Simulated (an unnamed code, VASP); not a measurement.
# TiS2: VASP beside the unnamed code, part 2 of 2

Aim: how closely do two programs agree when they are given the same cell, functional and k mesh? Of the first pair: The structure shown is the start of the unnamed-code relaxation below; VASP solves that cell, so the two are compared at the walk's first step.

VASP 6.6.1 and the unnamed code.

So far. Step 4 (Differences): The forces differ by 5.9 meV/Å r.m.s., which is 8.2 % of the r.m.s. force of 0.072 eV/Å (both taken over all components). Step 5 (unnamed code: relaxation, PBE with D3(BJ)): This is the run of step 2 again, met here at its other cell.

**6. VASP: single point, PBE with D3(BJ), cell relaxed in part, pair 2**

Level of this step: PBE with D3(BJ), no spin polarisation; plane waves and PAW (S, Ti_sv) (VASP).

The same cell, functional, mesh and smearing now go to VASP, with its own data sets.

File INCAR:

```
SYSTEM = TiS2
PREC = Accurate
ENCUT = 500
EDIFF = 1E-06
NELM = 120
ISMEAR = 1
SIGMA = 0.2
LREAL = .FALSE.
ALGO = Normal
GGA = PE
IVDW = 12
NBANDS = 18
LASPH = .TRUE.
LORBIT = 11
LWAVE = .FALSE.
LCHARG = .FALSE.
ISIF = 2
GGA_COMPAT = .FALSE.
KPAR = 2
```

File POSCAR:

```
TiS2
1.0
    3.3569408793      0.0000000000      0.0000000000
   -1.6784704396      2.9071960805      0.0000000000
    0.0000000000      0.0000000000      5.6336066075
S Ti
2 1
Direct
    0.3333333333      0.6666666667      0.2544256769
    0.6666666667      0.3333333333      0.7455743231
    0.0000000000      0.0000000000      0.0000000000
```

File KPOINTS:

```
Automatic mesh
0
Gamma
15 15 8
0 0 0
```

The projector-augmented-wave data sets are S and Ti_sv (PBE family, release 64).

Started as:

```sh
mpirun -np 2 vasp_std
```

Numbers of over 12 decimals in the logs are rounded to 6 here.

The log of the run:

```text
[... set-up lines as in an earlier step ...]
 entering main loop
       N       E                     dE             d eps       ncg     rms          rms(c)
DAV:   1     0.206898472896E+03    0.20690E+03   -0.11583E+04  6920   0.132E+03
DAV:   2    -0.231779324528E+01   -0.20922E+03   -0.20353E+03  7354   0.348E+02
DAV:   3    -0.227214514371E+02   -0.20404E+02   -0.19891E+02  9984   0.102E+02
DAV:   4    -0.234916434163E+02   -0.77019E+00   -0.76907E+00  8928   0.187E+01
[...]
DAV:  13    -0.198968987559E+02   -0.41838E-04   -0.20298E-04  7720   0.110E-01    0.650E-02
DAV:  14    -0.198968635495E+02    0.35206E-04   -0.13307E-04  9446   0.788E-02    0.115E-02
DAV:  15    -0.198968639003E+02   -0.35085E-06   -0.38916E-06  7638   0.153E-02
   1 F= -.21102115E+02 E0= -.21102767E+02  d E =0.195773E-02
```

Hardware: 2 MPI ranks of Intel Xeon Platinum 8488C (Sapphire Rapids), shared host.

From OUTCAR (step 6):

```text
 Edisp (eV)   -1.20525

  Total      -0.01927    -0.01927    -0.28512    -0.00000     0.00000    -0.00000
  in kB      -0.56158    -0.56158    -8.30858    -0.00000     0.00000    -0.00000
  external pressure =       -3.14 kB  Pullay stress =        0.00 kB

 POSITION                                       TOTAL-FORCE (eV/Angst)
 -----------------------------------------------------------------------------------
     -0.00000      1.93813      1.43333        -0.000000      0.000000      0.003204
      1.67847      0.96907      4.20027        -0.000000     -0.000000     -0.003204
      0.00000      0.00000      0.00000         0.000000      0.000000      0.000000
 -----------------------------------------------------------------------------------
    total drift:                               -0.000000     -0.000000      0.000000

  FREE ENERGIE OF THE ION-ELECTRON SYSTEM (eV)
  ---------------------------------------------------
  free  energy   TOTEN  =       -21.1021146242 eV

  energy  without entropy=      -21.1040723524  energy(sigma->0) =      -21.10276720

[... 1 part as in an earlier step ...]

[... 2 further parts left out ...]
[key lines of the parts left out:]
E-fermi :   5.8989
```

The run ends at a pressure of -0.31 GPa, with forces up to 0.0032 eV/Å.

**7. Comparison**

What differs besides the data sets and the points named for the pairs above, as far as they apply: the cutoff is 420 eV in the unnamed code and 500 eV in VASP; the unnamed code's pressure holds a Pulay correction, VASP's none. Total energies have different zeros and are not compared.

The two programs side by side:

| quantity | unnamed code | VASP | difference |
| --- | --- | --- | --- |
| pressure (GPa) | -0.30 | -0.31 | +0.01 |

The largest component of a force difference here is 3 meV/Å.

**8. The unnamed code: relaxation, PBE with D3(BJ)**

The two programs are compared at the cell with which this relaxation starts, whose forces are those of its first step. The cell compared in this pair holds 55.52 Å³, against 54.98 Å³ for the pair before.

The structure compared here is the start of the unnamed-code relaxation; VASP solves that cell, so the two are compared at the walk's first step.

File input.yaml:

```yaml
crystal:
  lattice:
    - [3.3569408793, 0.0, 0.0]
    - [-1.6784704396, 2.9071960805, 0.0]
    - [0.0, 0.0, 5.6888380448]
  atoms:
    - { symbol: S, position: [0.3333333334, 0.6666666666, 0.2544256769] }
    - { symbol: S, position: [0.6666666666, 0.3333333334, 0.7455743231] }
    - { symbol: Ti, position: [0.0, 0.0, 0.0] }
kpoints:
  mp_grid: { grid: [15, 15, 8] }
hamiltonian:
  xc: pbe
  dispersion: d3bj
  pseudopotentials: { kind: paw, paw: { folder: soft_1 } }
scf:
  occupations: { method: methfessel_paxton, width: 0.2 }
output:
  forces: true
  stress: true
  eigenvalues: true
relax:
  adjacent_minimum: "off"
  f_tol: 0.001
  max_steps: 60
  cell: { stress_tol: 0.01, fix: [c, angles] }
```

Started as:

```sh
dft run input.yaml --threads 4 --pin off --max-ram 10240MiB --backend cpu --events-out ev --progress --plain --runs-dir out
```

The log of the run:

```text
[...]
Crystal: 3 atoms, lattice volume = 55.519 Å³
Basis set: ecut = 420 eV, 1099 PW (Γ), exchange–correlation on 48×48×80 points (8 copies of the dense FFT grid, shifted against one another)
Bands: 16, of which v1, the nominal top of the filled ones, is band 12 counted from 1 (11 counted from 0)
Symmetry: 4 space group operations
k-points: 488 of 1800
[...]
--- Relaxed structure (4 steps of the walk, 4 accepted, 1 SCFs on fresh bases) ---
[...]
cell:  # Å, volume = 55.4723 Å³
    - [3.355530, -2.8855385140542202e-11, 0]
    - [-1.677765, 2.905974, 0]
    - [0, 0, 5.6888380448]
  atoms:
    - { symbol: S, position: [0.333333, 0.666667, 0.252333] }
    - { symbol: S, position: [0.666667, 0.333333, 0.747667] }
    - { symbol: Ti, position: [0, 0, 0] }
[key lines of the parts left out:]
SCF converged after 7 iterations
Free energy (F): -4308.835427 eV
Fermi energy:    8.214942 eV
P = ⅓ Tr σ = -0.4153 GPa (-4.153 kbar)
```

Run time: 71 s. Hardware: 4 threads of Intel Xeon at 2.50GHz (Skylake/Cascade Lake), shared host; peak memory 0.72 GiB.

**9. VASP: single point, PBE with D3(BJ), start cell, pair 3**

The same cell, functional, mesh and smearing now go to VASP, with its own data sets.

Changes to INCAR since step 6:

```diff
@@ -2,3 +2,3 @@
 PREC = Accurate
-ENCUT = 500
+ENCUT = 400
 EDIFF = 1E-06
```

File POSCAR:

```
TiS2
1.0
    3.3569410000      0.0000000000      0.0000000000
   -1.6784700000      2.9071960000      0.0000000000
    0.0000000000      0.0000000000      5.6888380000
S Ti
2 1
Direct
    0.3333333333      0.6666666667      0.2544255962
    0.6666666667      0.3333333333      0.7455744038
    0.0000000000      0.0000000000      0.0000000000
```

KPOINTS is that of step 6.

Started as:

```sh
mpirun -np 2 vasp_std
```

The log of the run:

```text
[... set-up lines as in an earlier step ...]
 entering main loop
       N       E                     dE             d eps       ncg     rms          rms(c)
DAV:   1     0.183021342744E+03    0.18302E+03   -0.10267E+04  6928   0.112E+03
DAV:   2    -0.621939945747E+01   -0.18924E+03   -0.18400E+03  7578   0.315E+02
DAV:   3    -0.229675610289E+02   -0.16748E+02   -0.16451E+02  9696   0.927E+01
DAV:   4    -0.235392614969E+02   -0.57170E+00   -0.57071E+00  9164   0.162E+01
[...]
DAV:  13    -0.198986416820E+02   -0.50679E-04   -0.20532E-04  7750   0.104E-01    0.641E-02
DAV:  14    -0.198986044071E+02    0.37275E-04   -0.14476E-04  9632   0.822E-02    0.112E-02
DAV:  15    -0.198986051125E+02   -0.70540E-06   -0.37633E-06  7624   0.153E-02
   1 F= -.21091533E+02 E0= -.21092169E+02  d E =0.190886E-02
```

OUTCAR, selected parts (step 9):

```text
 Edisp (eV)   -1.19293

  Total      -0.29991    -0.29991    -0.87390    -0.00000     0.00000    -0.00000
  in kB      -8.65486    -8.65486   -25.21927    -0.00000     0.00000    -0.00000
  external pressure =      -14.18 kB  Pullay stress =        0.00 kB

 POSITION                                       TOTAL-FORCE (eV/Angst)
 -----------------------------------------------------------------------------------
      0.00000      1.93813      1.44739         0.000000      0.000000     -0.152462
      1.67847      0.96907      4.24145         0.000000     -0.000000      0.152462
      0.00000      0.00000      0.00000        -0.000000      0.000000      0.000000
 -----------------------------------------------------------------------------------
    total drift:                               -0.000000      0.000000      0.000000

  FREE ENERGIE OF THE ION-ELECTRON SYSTEM (eV)
  ---------------------------------------------------
  free  energy   TOTEN  =       -21.0915330422 eV

  energy  without entropy=      -21.0934419031  energy(sigma->0) =      -21.09216933

[... 1 part as in an earlier step ...]

[... 2 further parts left out ...]
[key lines of the parts left out:]
E-fermi :   5.7748
```

The run ends at a pressure of -1.42 GPa, with forces up to 0.15 eV/Å.

**10. Differences**

Forces (eV/Å; atoms numbered as in POSCAR):

| atom | unnamed code x, y, z | VASP x, y, z |
| --- | --- | --- |
| S1 | 0.000, 0.000, -0.165 | 0.000, 0.000, -0.152 |
| S2 | 0.000, 0.000, 0.165 | 0.000, 0.000, 0.152 |
| Ti3 | 0.000, 0.000, 0.000 | 0.000, 0.000, 0.000 |

The forces differ by 6.0 meV/Å r.m.s., which is 8.3 % of the r.m.s. force of 0.072 eV/Å (both taken over all components).

**11. What came out**

```
r.m.s. force difference (single point, PBE with D3(BJ), start cell, pair 1)          : 5.9 meV/Å
difference in pressure (single point, PBE with D3(BJ), cell relaxed in part, pair 2) : 0.0100 GPa
r.m.s. force difference (single point, PBE with D3(BJ), start cell, pair 3)          : 6.0 meV/Å
```

In words: The r.m.s. force difference is 6.0 meV/Å (single point, PBE with D3(BJ), start cell, pair 3), within the 12 meV/Å picked in this series as the mark of a large difference. 1 further pair of this series is not shown here. How closely two codes agree says nothing of how well the functional describes the real material.

[Lines on the potential files, build, host, timing and source positions are cut from VASP's logs without a mark.]

[Logs are printed without paths, hosts, clocks, repeated set-up lines and the standing remarks that a program may print on its own settings, such as how far it seeks lower states.]

[Hosts, paths, dates, database ids (printed as entryN), source tags and the programs' standing remarks are cut or masked in the printed files.]

[VASP runs that did not converge can be left out without a line of their own.]
